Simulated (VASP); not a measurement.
# TaBe2 (Fd-3m) in VASP: single point with PBEsol+D3(BJ)

Aim: the single point of TaBe2 with PBEsol+D3(BJ).

Everything below comes from runs of VASP 6.6.1. Logs are shortened: lines on timing, memory, paths and dates and some standing lists are left out, and cuts for length are marked.

**1. The cell of the first run**

It takes space group Fd-3m (No. 227, cubic). The conventional cell has a = 6.512 Å, b = 6.512 Å, c = 6.512 Å, α = 90.00°, β = 90.00°, γ = 90.00°. Ta (site symmetry -43m) has 12 Be at 2.70 Å and 4 Ta at 2.82 Å within 3.6 Å. Within 3.0 Å of Be (site symmetry -3m) lie 6 Be at 2.30 Å and 6 Ta at 2.70 Å.

**2. Single point, PBEsol+D3(BJ)**

INCAR

```
SYSTEM = TaBe2
  PREC = Accurate
  ENCUT = 520
  EDIFF = 1E-6
  ISMEAR = 1
  SIGMA = 0.1
  LREAL = .FALSE.
  LASPH = .TRUE.
  NELM = 60
  ALGO = Normal
  ISIF = 2
  LWAVE = .FALSE.
  LCHARG = .TRUE.
  GGA = PS
  IVDW = 12
  LELF = .TRUE.
  LVHAR = .TRUE.
  ISYM = 0
  NBANDS = 24
```

KPOINTS

```
Automatic mesh
0
Gamma
  5 5 5
  0.5 0.5 0.5
```

POSCAR

```
TaBe2
1.0
    0.0000000000      3.2558700000      3.2558700000
    3.2558700000      0.0000000000      3.2558700000
    3.2558700000      3.2558700000      0.0000000000
Ta Be
2 4
Direct
    0.7500000000      0.7500000000      0.7500000000
    0.5000000000      0.5000000000      0.5000000000
    0.1250000000      0.6250000000      0.1250000000
    0.1250000000      0.1250000000      0.6250000000
    0.6250000000      0.1250000000      0.1250000000
    0.1250000000      0.1250000000      0.1250000000
```

Potentials or basis: VASP PAW PBE potentials, release 64 (Ta_pv, Be).

Started as:

```
$ cat potpaw_PBE.64/Ta_pv/POTCAR potpaw_PBE.64/Be/POTCAR > POTCAR
$ mpirun -np 1 vasp_std > vasp.out
```

OUTCAR:

```text
SYSTEM = TaBe2
   PREC = Accurate
   ENCUT = 520
   EDIFF = 1E-6
   ISMEAR = 1
   LREAL = .FALSE.
   LASPH = .TRUE.
   NELM = 60
   ISIF = 2
   GGA = PS
   IVDW = 12
   ISYM = 0
 IVDW          = 12

 ion  position               nearest neighbor table
   1  0.750  0.750  0.750-   3 2.70   4 2.70   5 2.70   6 2.70   6 2.70   6 2.70   4 2.70   5 2.70
                             5 2.70   3 2.70   4 2.70   3 2.70   2 2.82   2 2.82   2 2.82   2 2.82
   2  0.500  0.500  0.500-   6 2.70   6 2.70   6 2.70   3 2.70   4 2.70   5 2.70   3 2.70   5 2.70
                             3 2.70   4 2.70   5 2.70   4 2.70   1 2.82   1 2.82   1 2.82   1 2.82
   3  0.125  0.625  0.125-   6 2.30   4 2.30   4 2.30   5 2.30   6 2.30   5 2.30   1 2.70   2 2.70
                             2 2.70   1 2.70   2 2.70   1 2.70
   4  0.125  0.125  0.625-   6 2.30   3 2.30   5 2.30   6 2.30   3 2.30   5 2.30   1 2.70   2 2.70
                             2 2.70   1 2.70   2 2.70   1 2.70
   5  0.625  0.125  0.125-   6 2.30   4 2.30   3 2.30   3 2.30   4 2.30   6 2.30   1 2.70   2 2.70
                             1 2.70   2 2.70   1 2.70   2 2.70
   6  0.125  0.125  0.125-   3 2.30   4 2.30   5 2.30   4 2.30   3 2.30   5 2.30   2 2.70   1 2.70
                             2 2.70   1 2.70   2 2.70   1 2.70

IMPORTANT INFORMATION: All symmetrisations will be switched off!
NOSYMM: (Re-)initialisation of all symmetry stuff for point group C_1.

----------------------------------------------------------------------------------------

                                     Primitive cell

  volume of cell :      69.0289

  direct lattice vectors                    reciprocal lattice vectors
     0.000000000  3.255870000  3.255870000    -0.153568785  0.153568785  0.153568785
     3.255870000  0.000000000  3.255870000     0.153568785 -0.153568785  0.153568785
     3.255870000  3.255870000  0.000000000     0.153568785  0.153568785 -0.153568785

  length of vectors
     4.604495511  4.604495511  4.604495511     0.265988938  0.265988938  0.265988938

  position of ions in fractional coordinates (direct lattice)
     0.750000000  0.750000000  0.750000000
     0.500000000  0.500000000  0.500000000
     0.125000000  0.625000000  0.125000000
     0.125000000  0.125000000  0.625000000
     0.625000000  0.125000000  0.125000000
     0.125000000  0.125000000  0.125000000

  ion indices of the primitive-cell ions
   primitive index   ion index
                 1           1
                 2           2
                 3           3
                 4           4
                 5           5
                 6           6

----------------------------------------------------------------------------------------

 KPOINTS: Automatic mesh

Automatic generation of k-mesh.
 Grid dimensions read from file:
 generate k-points for:    5    5    5

 Generating k-lattice:

  Cartesian coordinates                     Fractional coordinates (reciprocal lattice)
    -0.030713757  0.030713757  0.030713757     0.200000000  0.000000000  0.000000000
     0.030713757 -0.030713757  0.030713757     0.000000000  0.200000000  0.000000000
     0.030713757  0.030713757 -0.030713757     0.000000000  0.000000000  0.200000000

  Length of vectors
     0.053197788  0.053197788  0.053197788

  Shift w.r.t. Gamma in fractional coordinates (k-lattice)
     0.500000000  0.500000000  0.500000000

 Subroutine IBZKPT returns following result:
 ===========================================

 Found    252 irreducible k-points:

 Following reciprocal coordinates:
            Coordinates               Weight
  0.100000  0.100000  0.100000      2.000000
  0.100000  0.000000  0.000000      2.000000
  0.000000  0.000000 -0.100000      2.000000
  0.000000  0.100000  0.000000      2.000000
  0.300000  0.100000  0.100000      2.000000
  0.100000  0.300000  0.100000      2.000000
[... 16 lines left out ...]
  0.000000  0.400000 -0.100000      2.000000
  0.400000  0.000000 -0.100000      2.000000
 [... further k-points ...]
   k-points           NKPTS =    252   k-points in BZ     NKDIM =    252   number of bands    NBANDS=     24
   number of dos      NEDOS =    301   number of ions     NIONS =      6
   total plane-waves  NPLWV =  46656
   dimension x,y,z NGX =    36 NGY =   36 NGZ =   36
   dimension x,y,z NGXF=    72 NGYF=   72 NGZF=   72
   ions per type =               2   4
   NGX,Y,Z   is equivalent  to a cutoff of  13.00, 13.00, 13.00 a.u.
   NGXF,Y,Z  is equivalent  to a cutoff of  26.00, 26.00, 26.00 a.u.
 SYSTEM =  TaBe2
   PREC   = accura    normal or accurate (medium, high low for compatibility)
   ISTART =      0    job   : 0-new  1-cont  2-samecut
   ICHARG =      2    charge: 1-file 2-atom 10-const
   ISPIN  =      1    spin polarized calculation?
   LNONCOLLINEAR =      F non collinear calculations
   LSORBIT =      F    spin-orbit coupling
   LASPH  =      T    aspherical Exc in radial PAW
   ENCUT  =  520.0 eV  38.22 Ry    6.18 a.u.   8.56  8.56  8.56*2*pi/ulx,y,z
   NELM   =     60;   NELMIN=  2; NELMDL= -5     # of ELM steps
   EDIFF  = 0.1E-05   stopping-criterion for ELM
   LREAL  =      F    real-space projection
   EDIFFG = 0.1E-04   stopping-criterion for IOM
   NSW    =      0    number of steps for IOM
   IBRION =     -1    ionic relax: 0-MD 1-quasi-New 2-CG
   NFREE  =      0    steps in history (QN), initial steepest desc. (CG)
   ISIF   =      2    stress and relaxation
   ISYM   =      0    0-nonsym 1-usesym 2-fastsym
   POTIM  = 0.5000    time-step for ionic-motion
   TEBEG  =    0.0;   TEEND  =   0.0 temperature during run
   PSTRESS=    0.0 pullay stress
   NELECT =      30.0000    total number of electrons
   NUPDOWN=      -1.0000    fix difference up-down
   EMIN   =  10.00;   EMAX   =-10.00  energy-range for DOS
   EFERMI =   0.00;   METHOD = LEGACY
   ISMEAR =     1;   SIGMA  =   0.10  broadening in eV -4-tet -1-fermi 0-gaus
   EFERMI_NEDOS =   21; number of points for ismear=-14 and -15
   IALGO  =     38    algorithm
   IMIX   =      4    mixing-type and parameters
     AMIX     =   0.40;   BMIX     =  1.00
     AMIX_MAG =   1.60;   BMIX_MAG =  1.00
  volume/ion in A,a.u.               =      11.50        77.64
  Fermi-wavevector in a.u.,A,eV,Ry     =   1.240047  2.343349 20.921909  1.537717
  Thomas-Fermi vector in A             =   2.374504
   LORBIT       =      0    0 simple, 1 ext, 2 COOP (PROOUT), +10 PAW based schemes
   GGA     = PS    functional components
   LHFCALC =     F    Hartree Fock is set to
   AEXX    =    0.0000 exact exchange contribution
   IVDW    =    12    specifies the selected vdW correction
   LEPSILON=     F    determine dielectric tensor
   LRPA    =     F    only Hartree local field effects (RPA)
 non-spin polarized calculation
 Methfessel and Paxton  Order N= 1 SIGMA  =   0.10
  energy-cutoff  :      520.00
  volume of cell :       69.03
 maximum number of plane-waves:      1876
 NGX is ok and might be reduce to    36
   NGX = 17   NGY = 17   NGZ = 17

 number of electron      30.0000000 magnetization

 Free energy of the ion-electron system (eV)
  ---------------------------------------------------
  ext. energy  EPLUGINS =         0.00000000
  ---------------------------------------------------
  free energy    TOTEN  =       -42.20367262 eV

  energy without entropy =      -42.20206611  energy(sigma->0) =      -42.20313712

 E-fermi :   5.2716     XC(G=0): -11.6496

 val. band max:        5.2602542841   @ k =  -0.2000   0.5000   0.4000
 cond. band min:       5.2745350898   @ k =   0.0000   0.5000   0.4000
 fundamental gap:      0.0142808056
 Fermi energy:         5.2716098281

 k-point     1 :       0.1000    0.1000    0.1000
  band No.  band energies     occupation
      1     -28.3379      2.00000
      2     -28.3379      2.00000
      3     -28.3322      2.00000
      4     -27.8700      2.00000
      5     -27.8630      2.00000
      6     -27.8630      2.00000
[... 16 lines left out ...]
     23      12.5762      0.00000
     24      12.7610      0.00000

 k-point     2 :       0.1000    0.0000    0.0000
  band No.  band energies     occupation
      1     -28.3379      2.00000
      2     -28.3379      2.00000
      3     -28.3322      2.00000
      4     -27.8700      2.00000
      5     -27.8630      2.00000
      6     -27.8630      2.00000
[... 16 lines left out ...]
     23      12.5752      0.00000
     24      12.7610      0.00000

 k-point     3 :       0.0000    0.0000   -0.1000
  band No.  band energies     occupation
      1     -28.3379      2.00000
      2     -28.3379      2.00000
      3     -28.3322      2.00000
      4     -27.8700      2.00000
      5     -27.8630      2.00000
      6     -27.8630      2.00000
[... 16 lines left out ...]
     23      12.5772      0.00000
     24      12.7610      0.00000

 k-point     4 :       0.0000    0.1000    0.0000
  band No.  band energies     occupation
      1     -28.3379      2.00000
      2     -28.3379      2.00000
      3     -28.3322      2.00000
      4     -27.8700      2.00000
      5     -27.8630      2.00000
      6     -27.8630      2.00000
[... 16 lines left out ...]
     23      12.5774      0.00000
     24      12.7610      0.00000

 k-point     5 :       0.3000    0.1000    0.1000
  band No.  band energies     occupation
      1     -28.3791      2.00000
      2     -28.3565      2.00000
      3     -28.3171      2.00000
      4     -27.8895      2.00000
      5     -27.8441      2.00000
      6     -27.8221      2.00000
[... 16 lines left out ...]
     23      12.0558      0.00000
     24      12.5332      0.00000

 k-point     6 :       0.1000    0.3000    0.1000
  band No.  band energies     occupation
      1     -28.3791      2.00000
      2     -28.3565      2.00000
      3     -28.3171      2.00000
      4     -27.8895      2.00000
      5     -27.8441      2.00000
      6     -27.8221      2.00000
[... 16 lines left out ...]
     23      12.0558      0.00000
     24      12.5332      0.00000
[... 379 lines left out ...]
 k-point    21 :       0.5000    0.4000    0.4000
  band No.  band energies     occupation
      1     -28.4080      2.00000
      2     -28.3869      2.00000
      3     -28.3032      2.00000
      4     -27.9082      2.00000
      5     -27.8131      2.00000
      6     -27.7943      2.00000
[... 16 lines left out ...]
     23      13.0775      0.00000
     24      13.3760      0.00000

 k-point    22 :       0.1000   -0.4000    0.0000
  band No.  band energies     occupation
      1     -28.4080      2.00000
      2     -28.3869      2.00000
      3     -28.3032      2.00000
      4     -27.9082      2.00000
      5     -27.8131      2.00000
      6     -27.7943      2.00000
[... 16 lines left out ...]
     23      13.0775      0.00000
     24      13.3760      0.00000

 k-point    23 :       0.0000    0.4000   -0.1000
  band No.  band energies     occupation
      1     -28.4080      2.00000
      2     -28.3869      2.00000
      3     -28.3032      2.00000
      4     -27.9082      2.00000
      5     -27.8131      2.00000
      6     -27.7943      2.00000
[... 16 lines left out ...]
     23      13.0775      0.00000
     24      13.3760      0.00000

 k-point    24 :       0.4000    0.0000   -0.1000
  band No.  band energies     occupation
      1     -28.4080      2.00000
      2     -28.3869      2.00000
      3     -28.3032      2.00000
      4     -27.9082      2.00000
      5     -27.8131      2.00000
      6     -27.7943      2.00000
[... 16 lines left out ...]
     23      13.0775      0.00000
     24      13.3760      0.00000

 [... further k-points ...]

------------------------ aborting loop because EDIFF is reached ----------------------------------------

 Edisp (eV)   -2.52159

 E8    (eV) :    -1.6801

  FORCE on cell =-STRESS in cart. coord.  units (eV):
  Direction    XX          YY          ZZ          XY          YZ          ZX
  --------------------------------------------------------------------------------------
  -------------------------------------------------------------------------------------
  Total      -3.81127    -3.81127    -3.81127     0.00001     0.00004     0.00001
  in kB     -88.46049   -88.46034   -88.46052     0.00018     0.00103     0.00027
  external pressure =      -88.46 kB  Pullay stress =        0.00 kB

 VOLUME and BASIS-vectors are now :
 -----------------------------------------------------------------------------
  energy-cutoff  :      520.00
  volume of cell :       69.03
      direct lattice vectors                 reciprocal lattice vectors
     0.000000000  3.255870000  3.255870000    -0.153568785  0.153568785  0.153568785
     3.255870000  0.000000000  3.255870000     0.153568785 -0.153568785  0.153568785
     3.255870000  3.255870000  0.000000000     0.153568785  0.153568785 -0.153568785

 POSITION                                       TOTAL-FORCE (eV/Angst)
 -----------------------------------------------------------------------------------
      4.88380      4.88380      4.88380         0.000003      0.000001     -0.000001
      3.25587      3.25587      3.25587        -0.000003     -0.000000     -0.000000
      2.44190      0.81397      2.44190        -0.000032      0.000034     -0.000032
      2.44190      2.44190      0.81397        -0.000029     -0.000031      0.000033
      0.81397      2.44190      2.44190         0.000032     -0.000033     -0.000031
      0.81397      0.81397      0.81397         0.000029      0.000030      0.000032
 -----------------------------------------------------------------------------------
    total drift:                                0.000005      0.000001      0.000008

  FREE ENERGIE OF THE ION-ELECTRON SYSTEM (eV)
  ---------------------------------------------------
  free  energy   TOTEN  =       -44.7252583396 eV

  energy  without entropy=      -44.7236518294  energy(sigma->0) =      -44.72472284
```

Run time: 8.8 min. Hardware: 1 thread of Intel Xeon 8259CL, shared host; peak memory 0.48 GiB.

Results:

```yaml
Free_energy: -44.7253 eV
Pressure: -8.8 GPa
Band_gap_on_the_k_mesh: zero (bands 15 and 16 overlap by 0.78 eV)
Dispersion_energy_per_atom: -0.420 eV
```

Levels at points of the mesh, in eV from the Fermi level:
```
           k point  band 12  band 13  band 14  band 15  band 16  band 17  band 18  band 19
(0.50, 0.50, 0.50)    -1.45    -1.45    -0.85    -0.15    -0.15     3.00     3.00     4.39
(0.50, 0.00, 0.00)    -1.45    -1.45    -0.85    -0.15    -0.15     3.00     3.00     4.39
(0.00, 0.00, 0.50)    -1.45    -1.45    -0.85    -0.15    -0.15     3.00     3.00     4.39
(0.00, 0.50, 0.00)    -1.45    -1.45    -0.85    -0.15    -0.15     3.00     3.00     4.39
```

Caveat: the cell stands under tension; the PAW data sets were made with another functional, which shifts forces and pressure a little; spin-orbit coupling is left out, which moves the levels of the heavy elements.
